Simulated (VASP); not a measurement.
# Lattice of CuO (Tenorite) across functionals and dispersion corrections, part 3 of 4

Aim: relax CuO (Tenorite) at several levels and hold each cell against experiment. LASPH is on for some levels and off for others; the table marks which. The start is a cell from a database of measured crystal structures.

VASP 6.6.1, plane waves and PAW; the level of theory is named at each step.

Still holding for the runs below: This run has no spin polarisation, although Cu can carry a moment. The k-mesh is coarse for a metal. Oxides and halides of Cu are often magnetic insulators, and a metal at this level, without U or exact exchange, may be an artefact.

So far. Step 3 (Relaxation with PBEsol): It ends at 10.65 Å³/atom, +5.1 % from the start, with -0.01 GPa left. Step 4 (Relaxation with PBE): It ends at 11.16 Å³/atom, +10.1 % from the start, with 0.04 GPa left.

## Step 5: Relaxation with r2SCAN

This step: r2SCAN, no spin polarisation; plane waves and PAW (Cu, O) (VASP 6.6.1).

r2SCAN adds the kinetic-energy density, costs more than a GGA and is run with LASPH.

INCAR

```
SYSTEM = CuO
PREC = Accurate
ENCUT = 560
EDIFF = 1E-06
NELM = 100
ISMEAR = -1
SIGMA = 0.05
LREAL = .FALSE.
ALGO = Normal
METAGGA = R2SCAN
LASPH = .TRUE.
NBANDS = 23
LORBIT = 11
LWAVE = .FALSE.
LCHARG = .FALSE.
KPAR = 4
IBRION = 2
NSW = 60
ISIF = 3
EDIFFG = -0.01
```

POSCAR

```
CuO
1.0
    2.3418500000     -1.7113000000      0.0000000000
    2.3418500000      1.7113000000      0.0000000000
   -0.8500274268      0.0000000000      5.0578693947
Cu O
2 2
Direct
    0.0000000000      0.5000000000      0.0000000000
    0.5000000000      0.0000000000      0.5000000000
    0.5816000000      0.4184000000      0.2500000000
    0.4184000000      0.5816000000      0.7500000000
```

KPOINTS

```
Automatic mesh
0
Gamma
8 8 5
0 0 0
```

Potentials, in the order of the species: Cu and O (PBE family, release 64).

Started as:

```sh
> mpirun -np 4 vasp_std
```

Numbers of over 12 decimals in the logs are rounded to 6 here.

The program printed:

```text
[banner, memory and clock lines left out]
running    4 mpi-ranks, on    1 nodes
[...]
[... a notice as in an earlier step ...]

 LDA part: xc-table for (None), standard interpolation
 POSCAR, INCAR and KPOINTS ok, starting setup
[...]
entering main loop
       N       E                     dE             d eps       ncg     rms          rms(c)
DAV:   1     0.289122805762E+03    0.28912E+03   -0.18092E+04  4518   0.255E+03
DAV:   2    -0.949755791550E+01   -0.29862E+03   -0.27871E+03  4383   0.440E+02
DAV:   3    -0.486437511434E+02   -0.39146E+02   -0.37067E+02  5640   0.178E+02
DAV:   4    -0.499509412996E+02   -0.13072E+01   -0.13030E+01  5099   0.343E+01
[...]
DAV:  15    -0.363818602653E+02    0.24027E-05   -0.85300E-07  2957   0.297E-02    0.125E-02
DAV:  16    -0.363818578311E+02    0.24342E-05   -0.59605E-06  5037   0.386E-02    0.218E-03
DAV:  17    -0.363818581550E+02   -0.32392E-06   -0.14227E-06  2928   0.123E-02
   1 F= -.36381858E+02 E0= -.36373597E+02  d E =-.363819E+02
[... from here on, the cycles between the ionic steps are left out ...]
   2 F= -.36389117E+02 E0= -.36380965E+02  d E =-.725906E-02
   3 F= -.36391542E+02 E0= -.36383478E+02  d E =-.968433E-02
   5 F= -.36402819E+02 E0= -.36394810E+02  d E =-.112770E-01
   7 F= -.36424157E+02 E0= -.36415820E+02  d E =-.213371E-01
   9 F= -.36434783E+02 E0= -.36426380E+02  d E =-.319638E-01
  11 F= -.36454448E+02 E0= -.36445614E+02  d E =-.711629E-02
  13 F= -.36461514E+02 E0= -.36452687E+02  d E =-.368357E-02
  15 F= -.36462167E+02 E0= -.36453302E+02  d E =-.621642E-03
  17 F= -.36463711E+02 E0= -.36454729E+02  d E =-.717884E-03
  19 F= -.36464879E+02 E0= -.36455889E+02  d E =-.331161E-03
  21 F= -.36466218E+02 E0= -.36457192E+02  d E =-.167097E-02
  23 F= -.36467452E+02 E0= -.36458416E+02  d E =-.123393E-02
  25 F= -.36467463E+02 E0= -.36458427E+02  d E =-.124459E-02
  27 F= -.36467558E+02 E0= -.36458513E+02  d E =-.948598E-04
  28 F= -.36467596E+02 E0= -.36458536E+02  d E =-.385700E-04
 trial-energy change:   -0.000039  1 .order   -0.000041   -0.000062   -0.000019
 step:   1.0697(harm=  1.0697)  dis= 0.00020  next Energy=   -36.467602 (dE=-0.446E-04)
 reached required accuracy - stopping structural energy minimisation
```

The job ended after 8.5 min (4 MPI ranks of Intel Xeon 6975P-C (Granite Rapids), shared host; peak memory 0.91 GiB).

Parts of OUTCAR (step 5):

```text
  Total        0.0076192     -0.0233862      0.0119806      0.0000000      0.0000000     -0.0017872
  in kB        0.2845073     -0.8732564      0.4473642      0.0000000      0.0000000     -0.0667361
  external PRESSURE =      -0.0471283 kB  Pullay stress =       0.0000000 kB

 POSITION                                       TOTAL-FORCE (eV/Angst)
 -----------------------------------------------------------------------------------
      1.06027      0.98156      0.07826         0.000000      0.000000      0.000000
      0.85226     -0.98156      2.63970         0.000000      0.000000      0.000000
      2.01653     -0.00895      1.43724         0.000000     -0.000239     -0.000000
      1.80852      0.00895      3.99868        -0.000000      0.000239      0.000000
 -----------------------------------------------------------------------------------
    total drift:                                0.000000      0.000000     -0.000000

  FREE ENERGIE OF THE ION-ELECTRON SYSTEM (eV)
  ---------------------------------------------------
  free  energy   TOTEN  =       -36.4675963910 eV

  energy  without entropy=      -36.4494753209  energy(sigma->0) =      -36.45853586

[... 2 parts as in an earlier step ...]

[... 2 further parts left out ...]
[key lines of the parts left out:]
E-fermi :   5.0849
```

Relaxation path (22 of 28):

| step | energy less that of the first step (eV) | largest force (eV/Å) | pressure (GPa) | volume (Å³) |
| --- | --- | --- | --- | --- |
| 1 | 0.0000 | 0.2440 | -0.38 | 40.54 |
| 2 | -0.0073 | 0.1514 | 0.89 | 40.40 |
| 4 | -0.0142 | 0.0428 | 1.48 | 40.49 |
| 5 | -0.0210 | 0.0098 | -0.48 | 41.17 |
| 6 | -0.0272 | 0.0109 | -0.40 | 41.29 |
| 7 | -0.0423 | 0.0693 | -0.48 | 41.64 |
| 9 | -0.0529 | 0.3606 | 0.03 | 43.07 |
| 10 | -0.0655 | 0.2275 | 0.16 | 42.57 |
| 11 | -0.0726 | 0.1707 | -0.76 | 42.85 |
| 13 | -0.0797 | 0.0049 | 0.33 | 42.71 |
| 14 | -0.0797 | 0.0149 | 0.17 | 42.75 |
| 15 | -0.0803 | 0.0155 | 0.06 | 42.75 |
| 16 | -0.0811 | 0.0192 | -0.08 | 42.75 |
| 18 | -0.0827 | 0.0550 | 0.84 | 42.62 |
| 19 | -0.0830 | 0.0563 | 0.73 | 42.65 |
| 20 | -0.0838 | 0.0579 | 0.36 | 42.76 |
| 22 | -0.0849 | 0.0546 | -0.35 | 42.98 |
| 23 | -0.0856 | 0.0124 | -0.24 | 42.98 |
| 24 | -0.0856 | 0.0010 | -0.30 | 42.98 |
| 25 | -0.0856 | 0.0051 | -0.20 | 42.98 |
| 27 | -0.0857 | 0.0035 | 0.10 | 42.90 |
| 28 | -0.0857 | 0.0002 | 0.00 | 42.91 |

```csv
cell as run,before,after,change
a (Å),2.900,2.894,-0.2 %
b (Å),2.900,2.894,-0.2 %
c (Å),5.129,5.140,+0.2 %
α (°),97.69,90.31,-7.6 %
β (°),97.69,90.31,-7.6 %
γ (°),72.31,85.43,+18.1 %
volume (Å³/atom),10.13,10.73,+5.8 %
```

The atoms that moved most (Å, as changes of fractional coordinates times the final cell):

```csv
atom,dx,dy,dz,length
O4,0.000,-0.311,0.000,0.311
O3,0.000,0.311,0.000,0.311
```

Final coordinates:

```
Cu O
1.0
     2.12053   -1.96311    0.15652
     2.12053    1.96311    0.15652
    -0.41602    0.00000    5.12287
Cu O
2 2
Direct
  0.00000 0.50000 0.00000
  0.50000 0.00000 0.50000
  0.50228 0.49772 0.25000
  0.49772 0.50228 0.75000
```

It ends at 10.73 Å³/atom, +5.8 % from the start, with 0.00 GPa left.

## Step 6: Relaxation with PBE + D3(BJ)

This step: PBE with D3(BJ), no spin polarisation; plane waves and PAW (Cu, O) (VASP 6.6.1).

A dispersion term adds the long-range attraction that semilocal functionals lack. D3 with Becke-Johnson damping keeps a finite attraction at short range.

INCAR: that of step 5 with these lines changed.

```diff
@@ -9,4 +9,4 @@
 ALGO = Normal
-METAGGA = R2SCAN
-LASPH = .TRUE.
+GGA = PE
+IVDW = 12
 NBANDS = 23
```

POSCAR is that of step 5.

KPOINTS is that of step 5.

Started as:

```sh
> mpirun -np 4 vasp_std
```

The program printed:

```text
[... set-up lines as in an earlier step ...]
 entering main loop
       N       E                     dE             d eps       ncg     rms          rms(c)
[... 15 cycles as in an earlier step ...]
   1 F= -.20646297E+02 E0= -.20637539E+02  d E =-.206463E+02
[... from here on, the cycles between the ionic steps are left out ...]
   2 F= -.20655453E+02 E0= -.20646700E+02  d E =-.915584E-02
   3 F= -.20655557E+02 E0= -.20646802E+02  d E =-.925965E-02
   5 F= -.20668857E+02 E0= -.20660299E+02  d E =-.133001E-01
   7 F= -.20699734E+02 E0= -.20690654E+02  d E =-.308769E-01
   9 F= -.20707447E+02 E0= -.20698431E+02  d E =-.385900E-01
  11 F= -.20718151E+02 E0= -.20709330E+02  d E =-.107038E-01
  13 F= -.20721567E+02 E0= -.20712736E+02  d E =-.332596E-02
  15 F= -.20725878E+02 E0= -.20716662E+02  d E =-.763710E-02
  17 F= -.20730690E+02 E0= -.20721654E+02  d E =-.891095E-03
  19 F= -.20731293E+02 E0= -.20722214E+02  d E =-.149375E-02
  21 F= -.20732285E+02 E0= -.20723192E+02  d E =-.784728E-03
  23 F= -.20732422E+02 E0= -.20723289E+02  d E =-.921701E-03
  25 F= -.20733067E+02 E0= -.20723932E+02  d E =-.573297E-03
  27 F= -.20735608E+02 E0= -.20726324E+02  d E =-.311493E-02
  29 F= -.20737619E+02 E0= -.20728331E+02  d E =-.201045E-02
  31 F= -.20737723E+02 E0= -.20728437E+02  d E =-.211417E-02
  33 F= -.20738161E+02 E0= -.20728873E+02  d E =-.438195E-03
  34 F= -.20738161E+02 E0= -.20728873E+02  d E =-.438340E-03
  35 F= -.20738269E+02 E0= -.20728998E+02  d E =-.108008E-03
 trial-energy change:   -0.000108  1 .order   -0.000112   -0.000133   -0.000092
 step:   3.1624(harm=  3.1624)  dis= 0.00227  next Energy=   -20.738376 (dE=-0.215E-03)
 reached required accuracy - stopping structural energy minimisation
```

The job ended after 2.8 min (4 MPI ranks; peak memory 0.95 GiB).

OUTCAR, selected parts (step 6):

```text
 Edisp (eV)   -1.05665

 Edisp (eV)   -1.05613

  Total      -0.03521     0.03571    -0.00412     0.00000     0.00000     0.03564
  in kB      -1.29803     1.31675    -0.15179     0.00000     0.00000     1.31415
  external pressure =       -0.04 kB  Pullay stress =        0.00 kB

 POSITION                                       TOTAL-FORCE (eV/Angst)
 -----------------------------------------------------------------------------------
      1.07815      0.97453      0.06774         0.000000      0.000000      0.000000
      0.83875     -0.97453      2.63761         0.000000      0.000000      0.000000
      2.03661     -0.03735      1.42042         0.000000      0.002519      0.000000
      1.79720      0.03735      3.99029        -0.000000     -0.002519     -0.000000
 -----------------------------------------------------------------------------------
    total drift:                                0.000000     -0.000000     -0.000000

  FREE ENERGIE OF THE ION-ELECTRON SYSTEM (eV)
  ---------------------------------------------------
  free  energy   TOTEN  =       -20.7382688799 eV

  energy  without entropy=      -20.7197280581  energy(sigma->0) =      -20.72899847

[... 2 parts as in an earlier step ...]

[... 2 further parts left out ...]
[key lines of the parts left out:]
E-fermi :   5.0771
```

It ends at 10.86 Å³/atom, +7.2 % from the start, with 0.00 GPa left.

## Step 7: Relaxation with r2SCAN + rVV10

This step: r2SCAN with rVV10, no spin polarisation; plane waves and PAW (Cu, O) (VASP 6.6.1).

LUSE_VDW switches on a nonlocal correlation term for dispersion.

INCAR: that of step 6 with these lines changed.

```diff
@@ -9,4 +9,8 @@
 ALGO = Normal
-GGA = PE
-IVDW = 12
+METAGGA = R2SCAN
+LUSE_VDW = .TRUE.
+IVDW_NL = 2
+BPARAM = 11.95
+CPARAM = 0.0093
+LASPH = .TRUE.
 NBANDS = 23
```

POSCAR is that of step 6.

KPOINTS is that of step 6.

Started as:

```sh
> mpirun -np 4 vasp_std
```

The program printed:

```text
[banner, memory and clock lines left out]
running    4 mpi-ranks, on    1 nodes
[...]
|                                                                             |
|               ----> ADVICE to this user running VASP <----                  |
|                                                                             |
|     You have switched on vdW-DFT.                                           |
|     This routine was written and supplied by Jiri Klimes. We recommend      |
|     that you carefully read and cite the following publications:            |
|       J. Klimes, D.R. Bowler, A. Michelides                                 |
|          J. Phys.: Cond Matt. 22 022201 (2010)                              |
|       J. Klimes, D.R. Bowler, A. Michelides                                 |
|          Phys. Rev. B. 83, 195131 (2011)                                    |
|     and references therein.                                                 |
|                                                                             |

[...]
Total rVV10 correction in eV:      0.9289907    35.8561916
Total rVV10 correction in eV:      0.9289907    35.8561916
Total rVV10 correction in eV:      0.9289907    35.8561916
Total rVV10 correction in eV:      0.9289907    35.8561916
   1 F= -.35451941E+02 E0= -.35443674E+02  d E =-.354519E+02
[... from here on, the cycles between the ionic steps are left out ...]
   2 F= -.35457832E+02 E0= -.35449707E+02  d E =-.589134E-02
   5 F= -.35465073E+02 E0= -.35456971E+02  d E =-.632962E-02
   9 F= -.35486742E+02 E0= -.35477800E+02  d E =-.216691E-01
  13 F= -.35500884E+02 E0= -.35491706E+02  d E =-.371701E-02
  17 F= -.35503422E+02 E0= -.35494148E+02  d E =-.758672E-03
  21 F= -.35506416E+02 E0= -.35497447E+02  d E =-.278309E-02
  25 F= -.35508150E+02 E0= -.35499105E+02  d E =-.389464E-03
  29 F= -.35509230E+02 E0= -.35500072E+02  d E =-.211746E-03
  33 F= -.35509554E+02 E0= -.35500404E+02  d E =-.316041E-03
  37 F= -.35509706E+02 E0= -.35500532E+02  d E =-.138502E-03
  41 F= -.35510101E+02 E0= -.35500932E+02  d E =-.325419E-03
  45 F= -.35510499E+02 E0= -.35501350E+02  d E =-.305484E-03
  48 F= -.35510710E+02 E0= -.35501539E+02  d E =-.264923E-04
  49 F= -.35510728E+02 E0= -.35501536E+02  d E =-.444969E-04
[...]
reached required accuracy - stopping structural energy minimisation
```

Elapsed: 23 min, on 4 MPI ranks; peak memory 1.3 GiB.

OUTCAR, selected parts (step 7):

```text
  Total        0.0095937      0.0096229     -0.0337146      0.0000000      0.0000000      0.0140816
  in kB        0.3623767      0.3634824     -1.2734851      0.0000000      0.0000000      0.5318954
  external PRESSURE =      -0.1825420 kB  Pullay stress =       0.0000000 kB

 POSITION                                       TOTAL-FORCE (eV/Angst)
 -----------------------------------------------------------------------------------
      0.61938      0.96757      5.19651         0.000000      0.000000     -0.000000
      0.84121     -0.96757      2.63407         0.000000      0.000000     -0.000000
      2.01518     -0.02465      1.42446        -0.000000      0.001740     -0.000000
      1.79334      0.02465      3.98691        -0.000000     -0.001740      0.000000
 -----------------------------------------------------------------------------------
    total drift:                                0.000000      0.000000     -0.000000

  FREE ENERGIE OF THE ION-ELECTRON SYSTEM (eV)
  ---------------------------------------------------
  free  energy   TOTEN  =       -35.5107277505 eV

  energy  without entropy=      -35.4923439502  energy(sigma->0) =      -35.50153585

[... 2 parts as in an earlier step ...]

[... 2 further parts left out ...]
[key lines of the parts left out:]
E-fermi :   5.2088
```

It ends at 10.60 Å³/atom, +4.6 % from the start, with -0.02 GPa left.

## Step 8: Relaxation with PBE + TS

This step: PBE with TS, no spin polarisation; plane waves and PAW (Cu, O) (VASP 6.6.1).

The Tkatchenko-Scheffler scheme scales free-atom polarisabilities by Hirshfeld volumes.

INCAR: that of step 7 with these lines changed.

```diff
@@ -9,8 +9,4 @@
 ALGO = Normal
-METAGGA = R2SCAN
-LUSE_VDW = .TRUE.
-IVDW_NL = 2
-BPARAM = 11.95
-CPARAM = 0.0093
-LASPH = .TRUE.
+GGA = PE
+IVDW = 20
 NBANDS = 23
```

POSCAR is that of step 7.

KPOINTS is that of step 7.

Started as:

```sh
> mpirun -np 4 vasp_std
```

The program printed:

```text
[... set-up lines as in an earlier step ...]
 entering main loop
       N       E                     dE             d eps       ncg     rms          rms(c)
[... 15 cycles as in an earlier step ...]
 augmentation electrons   34.024618
 total        electrons   34.024618
 augmentation electrons   101.349173354633
 total        electrons   101.349173354633
 augmentation electrons   15.314810
 soft         electrons   18.709808
 total        electrons   34.024618
 translations:           3           3           1
   1 F= -.20412268E+02 E0= -.20403510E+02  d E =-.204123E+02
[... from here on, the cycles between the ionic steps are left out ...]
   2 F= -.20428275E+02 E0= -.20419515E+02  d E =-.160061E-01
   4 F= -.20443456E+02 E0= -.20434834E+02  d E =-.151921E-01
   7 F= -.20502527E+02 E0= -.20493751E+02  d E =-.379447E-01
  10 F= -.20522782E+02 E0= -.20513898E+02  d E =-.159088E-01
  13 F= -.20538372E+02 E0= -.20529322E+02  d E =-.958571E-02
  16 F= -.20545622E+02 E0= -.20536518E+02  d E =-.726157E-02
  19 F= -.20553377E+02 E0= -.20544371E+02  d E =-.725116E-02
  22 F= -.20555663E+02 E0= -.20546746E+02  d E =-.167573E-02
  25 F= -.20559178E+02 E0= -.20550282E+02  d E =-.519080E-02
  28 F= -.20561312E+02 E0= -.20552169E+02  d E =-.213397E-02
  31 F= -.20561610E+02 E0= -.20552526E+02  d E =-.135661E-03
  34 F= -.20561612E+02 E0= -.20552528E+02  d E =-.138070E-03
  36 F= -.20561643E+02 E0= -.20552559E+02  d E =-.371638E-04
  37 F= -.20561695E+02 E0= -.20552612E+02  d E =-.896052E-04
[...]
reached required accuracy - stopping structural energy minimisation
```

Wall time 3.3 min (4 MPI ranks); peak memory 0.92 GiB; 13 min of CPU time.

(Continued in part 4 of 4.)

[Lines on the potential files, build, host, timing and source positions are cut from VASP's logs without a mark.]

[Logs are printed without paths, hosts, clocks, repeated set-up lines and the standing remarks that a program may print on its own settings, such as how far it seeks lower states.]

[Hosts, paths, dates, database ids (printed as entryN), source tags and the programs' standing remarks are cut or masked in the printed files.]

[A measured line is paired with the nearest computed mode of its activity, which favours agreement.]

[In band tables of VASP the shares of atoms and orbitals are scaled to a sum of 1 inside the atoms' spheres.]
